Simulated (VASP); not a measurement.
# How U changes Sm, part 2 of 3

What does DFT+U do to Sm? The start is a cell from a database of measured crystal structures.

VASP 6.6.1, plane waves and PAW; the level of theory is named at each step.

Still holding for the runs below: The magnetic state follows from one typed start and may not be the lowest. The k-mesh is coarse for a metal.

So far, largest spin moment in the PAW sphere (μB): step 2 (series over U, start order AFM, U 0) 5.58.

## Step 3: Series over U, start order fm, U 2

This step: LDA, DFT+U (Sm f 2 eV), spin-polarised from a ferromagnetic start; plane waves and PAW (Sm) (VASP 6.6.1).

Input file INCAR:

```
SYSTEM = Sm
PREC = Accurate
ENCUT = 410
EDIFF = 1E-06
NELM = 150
ISMEAR = 0
SIGMA = 0.05
LREAL = .FALSE.
ALGO = Normal
GGA = CA
NBANDS = 29
ISPIN = 2
MAGMOM = 5 5
LDAU = .TRUE.
LDAUTYPE = 2
LDAUL = 3
LDAUU = 2
LDAUJ = 0
LDAUPRINT = 1
LASPH = .TRUE.
LMAXMIX = 6
AMIX = 0.2
BMIX = 1E-04
AMIX_MAG = 0.8
BMIX_MAG = 1E-04
LORBIT = 11
LWAVE = .FALSE.
LCHARG = .FALSE.
KPAR = 2
NEDOS = 1200
```

Input file POSCAR:

```
Sm
1.0
    3.6440000000      0.0000000000      0.0000000000
   -1.8220000000      3.1557965714      0.0000000000
    0.0000000000      0.0000000000      5.8760000000
Sm
2
Direct
    0.6666666667      0.3333333333      0.7500000000
    0.3333333333      0.6666666667      0.2500000000
```

Input file KPOINTS:

```
Automatic mesh
0
Gamma
5 5 3
0 0 0
```

PAW data sets: Sm (PBE family, release 64).

Command:

```bash
$ mpirun -np 2 vasp_std
```

Log:

```text
[banner, memory and clock lines left out]
running    2 mpi-ranks, on    1 nodes
 distrk:  each k-point on    1 cores,    2 groups
 distr:  one band on    1 cores,    1 groups

 POSCAR found type information on POSCAR Sm
 POSCAR found :  1 types and       2 ions
 [... a notice as in an earlier step ...]

 LDA part: xc-table for (Slater(with rela. corr.)+CA(PZ))
 , standard interpolation
 POSCAR, INCAR and KPOINTS ok, starting setup
 FFT: planning ... GRIDC
 FFT: planning ... GRID_SOFT
 FFT: planning ... GRID
 WAVECAR not read
 entering main loop
       N       E                     dE             d eps       ncg     rms          rms(c)
DAV:   1     0.249616106245E+03    0.24962E+03   -0.94435E+03  1535   0.352E+03
DAV:   2     0.414406203661E+02   -0.20818E+03   -0.18995E+03  1518   0.332E+02
DAV:   3    -0.340622999711E+01   -0.44847E+02   -0.43157E+02  1797   0.152E+02
DAV:   4    -0.102638040808E+02   -0.68576E+01   -0.66768E+01  2260   0.533E+01
DAV:   5    -0.110144231291E+02   -0.75062E+00   -0.72912E+00  2152   0.154E+01    0.418E+01
DAV:   6    -0.197356767353E+02   -0.87213E+01   -0.86080E+00  1906   0.603E+01    0.423E+01
DAV:   7    -0.168114936343E+02    0.29242E+01   -0.42341E+00  1592   0.315E+01    0.173E+01
DAV:   8    -0.180282042230E+02   -0.12167E+01   -0.57464E+00  1883   0.378E+01    0.345E+01
DAV:   9    -0.176787222577E+02    0.34948E+00   -0.49015E-01  2152   0.975E+00    0.273E+01
DAV:  10    -0.172104596109E+02    0.46826E+00   -0.44172E+00  1843   0.354E+01    0.143E+01
DAV:  11    -0.169902842382E+02    0.22018E+00   -0.15873E+00  2017   0.218E+01    0.538E+00
DAV:  12    -0.173974932443E+02   -0.40721E+00   -0.47724E-01  2088   0.767E+00    0.861E+00
DAV:  13    -0.174855028255E+02   -0.88010E-01   -0.11991E-01  2288   0.300E+00    0.950E+00
DAV:  14    -0.174521577127E+02    0.33345E-01   -0.21720E-02  2160   0.191E+00    0.998E+00
DAV:  15    -0.174571517324E+02   -0.49940E-02   -0.90418E-03  1852   0.256E+00    0.940E+00
DAV:  16    -0.174307102687E+02    0.26441E-01   -0.82803E-02  1626   0.995E+00    0.744E+00
DAV:  17    -0.174246075839E+02    0.61027E-02   -0.17033E-01  2095   0.708E+00    0.498E+00
DAV:  18    -0.174374770531E+02   -0.12869E-01   -0.26105E-02  2240   0.161E+00    0.479E+00
DAV:  19    -0.174382726975E+02   -0.79564E-03   -0.21259E-03  2080   0.236E-01    0.478E+00
DAV:  20    -0.174381935393E+02    0.79158E-04   -0.23147E-04  2240   0.175E-01    0.483E+00
DAV:  21    -0.174416400409E+02   -0.34465E-02   -0.28829E-03  1902   0.140E+00    0.354E+00
DAV:  22    -0.174396524437E+02    0.19876E-02   -0.24494E-02  1805   0.356E+00    0.114E+00
DAV:  23    -0.174398579592E+02   -0.20552E-03   -0.95522E-03  2193   0.115E+00    0.528E-01
DAV:  24    -0.174405241708E+02   -0.66621E-03   -0.12338E-03  2155   0.559E-01    0.438E-01
DAV:  25    -0.174404455976E+02    0.78573E-04   -0.70644E-04  2148   0.344E-01    0.278E-01
DAV:  26    -0.174405005619E+02   -0.54964E-04   -0.85996E-05  2067   0.728E-02    0.255E-01
DAV:  27    -0.174405462696E+02   -0.45708E-04   -0.11773E-05  1896   0.832E-02    0.212E-01
DAV:  28    -0.174406248644E+02   -0.78595E-04   -0.71900E-05  2024   0.252E-01    0.105E-01
DAV:  29    -0.174406199864E+02    0.48780E-05   -0.21027E-05  1992   0.698E-02    0.119E-01
DAV:  30    -0.174406176824E+02    0.23040E-05   -0.56118E-05  1951   0.113E-01    0.973E-02
DAV:  31    -0.174406199323E+02   -0.22499E-05   -0.94656E-06  1755   0.722E-02    0.535E-02
DAV:  32    -0.174406204316E+02   -0.49932E-06   -0.24412E-06  1323   0.251E-02
   1 F= -.17440620E+02 E0= -.17435109E+02  d E =-.110227E-01  mag=    12.4286
```

Wall time 41 s (2 MPI ranks of Intel Xeon Platinum 8488C (Sapphire Rapids), shared host); peak memory 0.32 GiB; 68 s of CPU time.

OUTCAR, selected parts (step 3):

```text
 Found     10 irreducible k-points:

   k-points           NKPTS =     10   k-points in BZ     NKDIM =     10   number of bands    NBANDS=     29

   NELECT =      32.0000    total number of electrons

atom =   1  type =  1  l = 3

 onsite density matrix

spin component  1

  0.6391 -0.0000  0.0000 -0.0000  0.0000  0.0000 -0.0000
 -0.0000  0.9584 -0.0000  0.0000 -0.0000 -0.0000  0.0000
  0.0000 -0.0000  0.9710  0.0000 -0.0000  0.0000 -0.0000
 -0.0000  0.0000  0.0000  0.0365  0.0000  0.0000 -0.0000
  0.0000 -0.0000 -0.0000  0.0000  0.9710  0.0000  0.0000
  0.0000 -0.0000  0.0000  0.0000  0.0000  0.9584  0.0000
 -0.0000  0.0000 -0.0000 -0.0000  0.0000  0.0000  0.9657

spin component  2

  0.0005 -0.0000  0.0000  0.0000 -0.0000 -0.0000  0.0000
 -0.0000  0.0006 -0.0000 -0.0000  0.0000 -0.0000  0.0000
  0.0000 -0.0000  0.0005 -0.0000  0.0000  0.0000 -0.0000
  0.0000 -0.0000 -0.0000  0.0008  0.0000  0.0000  0.0000
 -0.0000  0.0000  0.0000  0.0000  0.0005  0.0000  0.0000
 -0.0000 -0.0000  0.0000  0.0000  0.0000  0.0006  0.0000
  0.0000  0.0000 -0.0000  0.0000  0.0000  0.0000  0.0003

 occupancies and eigenvectors

  o =  0.0003  v =  0.0000  0.0000  0.0000  0.0000  0.0000  0.0000  0.0000  0.0000  0.0000 -0.0000  0.0000  0.0000  0.0000 -1.0000      0.0000  0.0000  0.0000  0.0000  0.0000  0.0000  0.0000  0.0000  0.0000  0.0000  0.0000  0.0000  0.0000  0.0000
  o =  0.0005  v =  0.0000  0.0000  0.0000  0.0000  0.0000  0.0000  0.0000  1.0000  0.0000 -0.0000 -0.0000  0.0000  0.0000  0.0000      0.0000  0.0000  0.0000  0.0000  0.0000  0.0000  0.0000  0.0000  0.0000  0.0000  0.0000  0.0000  0.0000  0.0000
  o =  0.0005  v =  0.0000  0.0000  0.0000  0.0000  0.0000  0.0000  0.0000  0.0000 -0.0000  0.0000 -0.0000 -1.0000  0.0000 -0.0000      0.0000  0.0000  0.0000  0.0000  0.0000  0.0000  0.0000  0.0000  0.0000  0.0000  0.0000  0.0000  0.0000  0.0000
  o =  0.0005  v =  0.0000  0.0000  0.0000  0.0000  0.0000  0.0000  0.0000  0.0000  0.0000  1.0000  0.0000  0.0000 -0.0000 -0.0000      0.0000  0.0000  0.0000  0.0000  0.0000  0.0000  0.0000  0.0000  0.0000  0.0000  0.0000  0.0000  0.0000  0.0000
  o =  0.0006  v =  0.0000  0.0000  0.0000  0.0000  0.0000  0.0000  0.0000  0.0000 -0.0045 -0.0000  0.0000 -0.0000 -1.0000 -0.0000      0.0000  0.0000  0.0000  0.0000  0.0000  0.0000  0.0000  0.0000  0.0000  0.0000  0.0000  0.0000  0.0000  0.0000
  o =  0.0006  v =  0.0000  0.0000  0.0000  0.0000  0.0000  0.0000  0.0000  0.0000 -1.0000  0.0000 -0.0000  0.0000  0.0045  0.0000      0.0000  0.0000  0.0000  0.0000  0.0000  0.0000  0.0000  0.0000  0.0000  0.0000  0.0000  0.0000  0.0000  0.0000
  o =  0.0008  v =  0.0000  0.0000  0.0000  0.0000  0.0000  0.0000  0.0000 -0.0000 -0.0000  0.0000 -1.0000 -0.0000 -0.0000 -0.0000      0.0000  0.0000  0.0000  0.0000  0.0000  0.0000  0.0000  0.0000  0.0000  0.0000  0.0000  0.0000  0.0000  0.0000
  o =  0.0365  v =  0.0000  0.0000 -0.0000  1.0000  0.0000 -0.0000 -0.0000  0.0000  0.0000  0.0000  0.0000  0.0000  0.0000  0.0000      0.0000  0.0000  0.0000  0.0000  0.0000  0.0000  0.0000  0.0000  0.0000  0.0000  0.0000  0.0000  0.0000  0.0000
  o =  0.6391  v =  1.0000  0.0000 -0.0000 -0.0000 -0.0000 -0.0000  0.0000  0.0000  0.0000  0.0000  0.0000  0.0000  0.0000  0.0000      0.0000  0.0000  0.0000  0.0000  0.0000  0.0000  0.0000  0.0000  0.0000  0.0000  0.0000  0.0000  0.0000  0.0000
  o =  0.9584  v =  0.0000 -0.9754 -0.0000 -0.0000  0.0000 -0.2205 -0.0000  0.0000  0.0000  0.0000  0.0000  0.0000  0.0000  0.0000      0.0000  0.0000  0.0000  0.0000  0.0000  0.0000  0.0000  0.0000  0.0000  0.0000  0.0000  0.0000  0.0000  0.0000
  o =  0.9584  v = -0.0000  0.2205  0.0000 -0.0000 -0.0000 -0.9754 -0.0000  0.0000  0.0000  0.0000  0.0000  0.0000  0.0000  0.0000      0.0000  0.0000  0.0000  0.0000  0.0000  0.0000  0.0000  0.0000  0.0000  0.0000  0.0000  0.0000  0.0000  0.0000
  o =  0.9657  v =  0.0000  0.0000 -0.0000 -0.0000  0.0000  0.0000 -1.0000  0.0000  0.0000  0.0000  0.0000  0.0000  0.0000  0.0000      0.0000  0.0000  0.0000  0.0000  0.0000  0.0000  0.0000  0.0000  0.0000  0.0000  0.0000  0.0000  0.0000  0.0000
  o =  0.9710  v = -0.0000 -0.0000 -0.0000 -0.0000 -1.0000 -0.0000 -0.0000  0.0000  0.0000  0.0000  0.0000  0.0000  0.0000  0.0000      0.0000  0.0000  0.0000  0.0000  0.0000  0.0000  0.0000  0.0000  0.0000  0.0000  0.0000  0.0000  0.0000  0.0000
  o =  0.9710  v =  0.0000 -0.0000  1.0000  0.0000 -0.0000  0.0000 -0.0000  0.0000  0.0000  0.0000  0.0000  0.0000  0.0000  0.0000      0.0000  0.0000  0.0000  0.0000  0.0000  0.0000  0.0000  0.0000  0.0000  0.0000  0.0000  0.0000  0.0000  0.0000

atom =   2  type =  1  l = 3

 onsite density matrix

spin component  1

  0.6391 -0.0000  0.0000  0.0000  0.0000  0.0000 -0.0000
 -0.0000  0.9584 -0.0000  0.0000 -0.0000 -0.0000  0.0000
  0.0000 -0.0000  0.9710  0.0000 -0.0000  0.0000  0.0000
  0.0000  0.0000  0.0000  0.0365 -0.0000  0.0000 -0.0000
  0.0000 -0.0000 -0.0000 -0.0000  0.9710 -0.0000  0.0000
  0.0000 -0.0000  0.0000  0.0000 -0.0000  0.9584 -0.0000
 -0.0000  0.0000  0.0000 -0.0000  0.0000 -0.0000  0.9657

spin component  2

  0.0005  0.0000  0.0000  0.0000  0.0000  0.0000  0.0000
  0.0000  0.0006  0.0000 -0.0000 -0.0000 -0.0000 -0.0000
  0.0000  0.0000  0.0005 -0.0000 -0.0000 -0.0000  0.0000
  0.0000 -0.0000 -0.0000  0.0008 -0.0000  0.0000 -0.0000
[...]
o =  0.0003  v =  0.0000  0.0000  0.0000  0.0000  0.0000  0.0000  0.0000  0.0000 -0.0000  0.0000 -0.0000  0.0000  0.0000 -1.0000      0.0000  0.0000  0.0000  0.0000  0.0000  0.0000  0.0000  0.0000  0.0000  0.0000  0.0000  0.0000  0.0000  0.0000
  o =  0.0005  v =  0.0000  0.0000  0.0000  0.0000  0.0000  0.0000  0.0000  1.0000 -0.0000 -0.0000 -0.0000 -0.0000 -0.0000  0.0000      0.0000  0.0000  0.0000  0.0000  0.0000  0.0000  0.0000  0.0000  0.0000  0.0000  0.0000  0.0000  0.0000  0.0000
  o =  0.0005  v =  0.0000  0.0000  0.0000  0.0000  0.0000  0.0000  0.0000  0.0000 -0.0000  0.0000 -0.0000  1.0000  0.0000  0.0000      0.0000  0.0000  0.0000  0.0000  0.0000  0.0000  0.0000  0.0000  0.0000  0.0000  0.0000  0.0000  0.0000  0.0000
  o =  0.0005  v =  0.0000  0.0000  0.0000  0.0000  0.0000  0.0000  0.0000 -0.0000  0.0000 -1.0000 -0.0000  0.0000 -0.0000 -0.0000      0.0000  0.0000  0.0000  0.0000  0.0000  0.0000  0.0000  0.0000  0.0000  0.0000  0.0000  0.0000  0.0000  0.0000
  o =  0.0006  v =  0.0000  0.0000  0.0000  0.0000  0.0000  0.0000  0.0000  0.0000  0.0000 -0.0000 -0.0000 -0.0000  1.0000  0.0000      0.0000  0.0000  0.0000  0.0000  0.0000  0.0000  0.0000  0.0000  0.0000  0.0000  0.0000  0.0000  0.0000  0.0000
  o =  0.0006  v =  0.0000  0.0000  0.0000  0.0000  0.0000  0.0000  0.0000 -0.0000 -1.0000 -0.0000  0.0000 -0.0000  0.0000  0.0000      0.0000  0.0000  0.0000  0.0000  0.0000  0.0000  0.0000  0.0000  0.0000  0.0000  0.0000  0.0000  0.0000  0.0000
  o =  0.0008  v =  0.0000  0.0000  0.0000  0.0000  0.0000  0.0000  0.0000  0.0000  0.0000 -0.0000  1.0000 -0.0000  0.0000  0.0000      0.0000  0.0000  0.0000  0.0000  0.0000  0.0000  0.0000  0.0000  0.0000  0.0000  0.0000  0.0000  0.0000  0.0000
  o =  0.0365  v =  0.0000 -0.0000  0.0000 -1.0000  0.0000  0.0000 -0.0000  0.0000  0.0000  0.0000  0.0000  0.0000  0.0000  0.0000      0.0000  0.0000  0.0000  0.0000  0.0000  0.0000  0.0000  0.0000  0.0000  0.0000  0.0000  0.0000  0.0000  0.0000
  o =  0.6391  v =  1.0000  0.0000 -0.0000  0.0000 -0.0000 -0.0000  0.0000  0.0000  0.0000  0.0000  0.0000  0.0000  0.0000  0.0000      0.0000  0.0000  0.0000  0.0000  0.0000  0.0000  0.0000  0.0000  0.0000  0.0000  0.0000  0.0000  0.0000  0.0000
  o =  0.9584  v =  0.0000 -0.7626  0.0000  0.0000  0.0000  0.6469 -0.0000  0.0000  0.0000  0.0000  0.0000  0.0000  0.0000  0.0000      0.0000  0.0000  0.0000  0.0000  0.0000  0.0000  0.0000  0.0000  0.0000  0.0000  0.0000  0.0000  0.0000  0.0000
  o =  0.9584  v = -0.0000 -0.6469  0.0000 -0.0000  0.0000 -0.7626  0.0000  0.0000  0.0000  0.0000  0.0000  0.0000  0.0000  0.0000      0.0000  0.0000  0.0000  0.0000  0.0000  0.0000  0.0000  0.0000  0.0000  0.0000  0.0000  0.0000  0.0000  0.0000
  o =  0.9657  v =  0.0000  0.0000  0.0000  0.0000  0.0000 -0.0000 -1.0000  0.0000  0.0000  0.0000  0.0000  0.0000  0.0000  0.0000      0.0000  0.0000  0.0000  0.0000  0.0000  0.0000  0.0000  0.0000  0.0000  0.0000  0.0000  0.0000  0.0000  0.0000
  o =  0.9710  v =  0.0000  0.0000  0.0000  0.0000  1.0000 -0.0000  0.0000  0.0000  0.0000  0.0000  0.0000  0.0000  0.0000  0.0000      0.0000  0.0000  0.0000  0.0000  0.0000  0.0000  0.0000  0.0000  0.0000  0.0000  0.0000  0.0000  0.0000  0.0000
  o =  0.9710  v =  0.0000  0.0000  1.0000  0.0000 -0.0000  0.0000 -0.0000  0.0000  0.0000  0.0000  0.0000  0.0000  0.0000  0.0000      0.0000  0.0000  0.0000  0.0000  0.0000  0.0000  0.0000  0.0000  0.0000  0.0000  0.0000  0.0000  0.0000  0.0000

 E-fermi :   2.8485

 spin component 1
 k-point     1 :       0.0000    0.0000    0.0000
  band No.  band energies     occupation
    ...
     18       1.8673      1.00000
     19       2.1541      1.00000
     20       2.1644      1.00000
     21       2.4761      1.00000
     22       2.5804      1.00000
     23       3.1465      0.00000
     24       3.2863      0.00000
     25       4.7087      0.00000
     26       4.7087      0.00000
     27       4.7130      0.00000
    ...

 k-point     2 :       0.2000    0.0000    0.0000
  band No.  band energies     occupation
    ...
     18       1.8924      1.00000
     19       2.0569      1.00000
     20       2.0670      1.00000
     21       2.4222      1.00000
     22       2.6628      1.00000
     23       3.0783      0.00000
     24       3.2119      0.00000
     25       3.7632      0.00000
     26       3.7647      0.00000
     27       4.6617      0.00000
    ...

 k-point     3 :       0.4000    0.0000    0.0000
  band No.  band energies     occupation
    ...
     19       1.9661      1.00000
     20       1.9804      1.00000
     21       2.1509      1.00000
     22       2.6792      1.00000
     23       2.8275      0.72419
     24       3.3273      0.00000
     25       3.4605      0.00000
     26       3.6095      0.00000
     27       4.5021      0.00000
     28       4.6550      0.00000
    ...

 k-point     4 :       0.2000    0.2000    0.0000
  band No.  band energies     occupation
    ...
     18       1.9299      1.00000
     19       1.9926      1.00000
     20       2.3479      1.00000
     21       2.3872      1.00000
     22       2.5026      1.00000
     23       2.9616      0.00069
     24       3.1578      0.00000
     25       3.1880      0.00000
     26       3.4823      0.00000
     27       4.3219      0.00000
    ...

  Total       -0.4040384     -0.4040384      0.1164606      0.0000000     -0.0000000     -0.0000000
  in kB       -9.5799682     -9.5799682      2.7613428      0.0000000     -0.0000000     -0.0000000
  external PRESSURE =      -5.4661979 kB  Pullay stress =       0.0000000 kB

  FREE ENERGIE OF THE ION-ELECTRON SYSTEM (eV)
  ---------------------------------------------------
  free  energy   TOTEN  =       -17.4406204316 eV

  energy  without entropy=      -17.4295977178  energy(sigma->0) =      -17.43510907

 total charge
# of ion       s       p       d       f       tot
--------------------------------------------------
    1        2.076   5.550   0.482   5.497  13.606
    2        2.076   5.550   0.482   5.497  13.606
--------------------------------------------------
tot          4.152  11.101   0.965  10.994  27.212

 magnetization (x)
# of ion       s       p       d       f       tot
--------------------------------------------------
    1        0.001  -0.042   0.189   5.489   5.638
    2        0.001  -0.042   0.189   5.489   5.638
--------------------------------------------------
tot          0.001  -0.083   0.378  10.979  11.275

[... 9 parts as in an earlier step ...]

[... 9 further parts left out ...]
```

DFT+U on an f shell has many metastable occupations, and no search among them was made.

This step gave:

```
electronic cycles                                 : 32
free energy (TOTEN)                               : -17.44 eV
energy at zero smearing                           : -17.44 eV
Fermi energy                                      : 2.849 eV
moment of the cell, from the last line of the log : 12.43 μB
DOS at the Fermi level                            : 7.428 states/eV/cell
```

Spin moment in the PAW sphere by atom:

| atom | spin moment in the PAW sphere (μB) |
| --- | --- |
| Sm1 | 5.64 |
| Sm2 | 5.64 |

The density of states has structure finer than the step of the table below, so its rows give means over 1 eV, whole bins alone (the curve runs from -12.0 to 2.03 eV). Peaks (eV: height): total up -1.4: 19.8, -0.9: 22.7, -0.4: 6.72, 0.0: 7.19; total down -0.6: 3.67, 1.0: 3.45, 1.5: 2.65, 1.8: 2.60; Sm p up -0.4: 0.118, 0.8: 0.112, 1.6: 0.241, 1.9: 0.197; Sm p down -0.6: 0.122, 0.1: 0.115, 1.0: 0.143, 1.2: 0.144; Sm d up -0.4: 0.836, 1.4: 1.23, 1.5: 1.23, 1.9: 1.14.

Table of density of states by energy, zero at the Fermi level; means over each step; 7 of 8 lines; values in states/eV/cell:

| energy (eV) | total up | total down | Sm p up | Sm p down | Sm d up | Sm d down | Sm f up |
| --- | --- | --- | --- | --- | --- | --- | --- |
| -5 | 0 | 0 | 0 | 0 | 0 | 0 | 0 |
| -4 | 0.0398 | 0.0124 | 6.5e-4 | 0 | 1.5e-4 | 0 | 0 |
| -3 | 0.240 | 0.106 | 0.00947 | 0.00319 | 0.00401 | 6.1e-4 | 4.1e-4 |
| -2 | 1.83 | 0.168 | 0.0220 | 0.00785 | 0.116 | 0.00395 | 1.07 |
| -1 | 9.95 | 0.968 | 0.0407 | 0.0327 | 0.329 | 0.151 | 8.54 |
| 0 | 4.04 | 0.947 | 0.0722 | 0.0309 | 0.407 | 0.238 | 2.62 |
| 1 | 2.59 | 1.59 | 0.0479 | 0.0723 | 0.497 | 0.451 | 1.34 |

The density of states is cut at 2.0 eV, since the bands computed begin to run out above.

Energy at zero smearing: -17.43511 eV.

## Step 4: Series over U, start order AFM, U 2

This step: LDA, DFT+U (Sm f 2 eV), spin-polarised from an antiferromagnetic start; plane waves and PAW (Sm) (VASP 6.6.1).

Changes to INCAR since step 3:

```diff
@@ -10,5 +10,5 @@
 GGA = CA
-NBANDS = 29
+NBANDS = 23
 ISPIN = 2
-MAGMOM = 5 5
+MAGMOM = 5 -5
 LDAU = .TRUE.
```

POSCAR is that of step 3.

KPOINTS is that of step 3.

Command:

```bash
$ mpirun -np 2 vasp_std
```

Log:

```text
[... set-up lines as in an earlier step ...]
 entering main loop
       N       E                     dE             d eps       ncg     rms          rms(c)
DAV:   1     0.251352799395E+03    0.25135E+03   -0.95481E+03  1160   0.434E+03
DAV:   2     0.382329084587E+02   -0.21312E+03   -0.20434E+03  1272   0.410E+02
DAV:   3    -0.359704257826E+01   -0.41830E+02   -0.40908E+02  1602   0.205E+02
DAV:   4    -0.954783111820E+01   -0.59508E+01   -0.57410E+01  1826   0.745E+01
[...]
DAV:  96    -0.173876476747E+02   -0.21719E-04   -0.14171E-06   910   0.964E-02    0.117E+00
DAV:  97    -0.173876499925E+02   -0.23178E-05   -0.66056E-07   602   0.381E-02    0.101E+00
DAV:  98    -0.173876505097E+02   -0.51721E-06   -0.10560E-06   618   0.335E-02
   1 F= -.17387651E+02 E0= -.17383761E+02  d E =-.777911E-02  mag=    -0.0000
```

Wall time 88 s (2 MPI ranks); peak memory 0.33 GiB; 2.7 min of CPU time.

From OUTCAR (step 4):

```text
  Total       -0.6632692     -0.6632692      0.7349451      0.0000000     -0.0000000      0.0000000
  in kB      -15.7264705    -15.7264705     17.4259438      0.0000000     -0.0000000      0.0000000
  external PRESSURE =      -4.6756658 kB  Pullay stress =       0.0000000 kB

 POSITION                                       TOTAL-FORCE (eV/Angst)
 -----------------------------------------------------------------------------------
      1.82200      1.05193      4.40700         0.000000     -0.000000      0.000000
     -0.00000      2.10386      1.46900        -0.000000      0.000000      0.000000
 -----------------------------------------------------------------------------------
    total drift:                               -0.000000      0.000000     -0.000000

  FREE ENERGIE OF THE ION-ELECTRON SYSTEM (eV)
  ---------------------------------------------------
  free  energy   TOTEN  =       -17.3876505097 eV

  energy  without entropy=      -17.3798714044  energy(sigma->0) =      -17.38376096

 magnetization (x)
# of ion       s       p       d       f       tot
--------------------------------------------------
    1        0.001  -0.057   0.142   5.487   5.573
    2       -0.001   0.057  -0.142  -5.487  -5.573
--------------------------------------------------
tot          0.000   0.000   0.000   0.000   0.000

[... 2 parts as in an earlier step ...]

[... 1 further part left out ...]
[key lines of the parts left out:]
E-fermi :   2.8313
```

Spin moment in the PAW sphere by atom:

| atom | spin moment in the PAW sphere (μB) |
| --- | --- |
| Sm1 | 5.57 |
| Sm2 | -5.57 |

EDIFF was met while the residual of the charge density, rms(c), still stood at 0.1, so the density had not settled and the numbers of this run are doubtful.

Energy at zero smearing: -17.38376 eV.

[end of part 2 of 3]

[Lines on the potential files, build, host, timing and source positions are cut from VASP's logs without a mark.]

[Logs are printed without paths, hosts, clocks, repeated set-up lines and the standing remarks that a program may print on its own settings, such as how far it seeks lower states.]

[Hosts, paths, dates, database ids (printed as entryN), source tags and the programs' standing remarks are cut or masked in the printed files.]

[In band tables of VASP the shares of atoms and orbitals are scaled to a sum of 1 inside the atoms' spheres.]

[Runs that stopped without an error message from VASP are left out.]
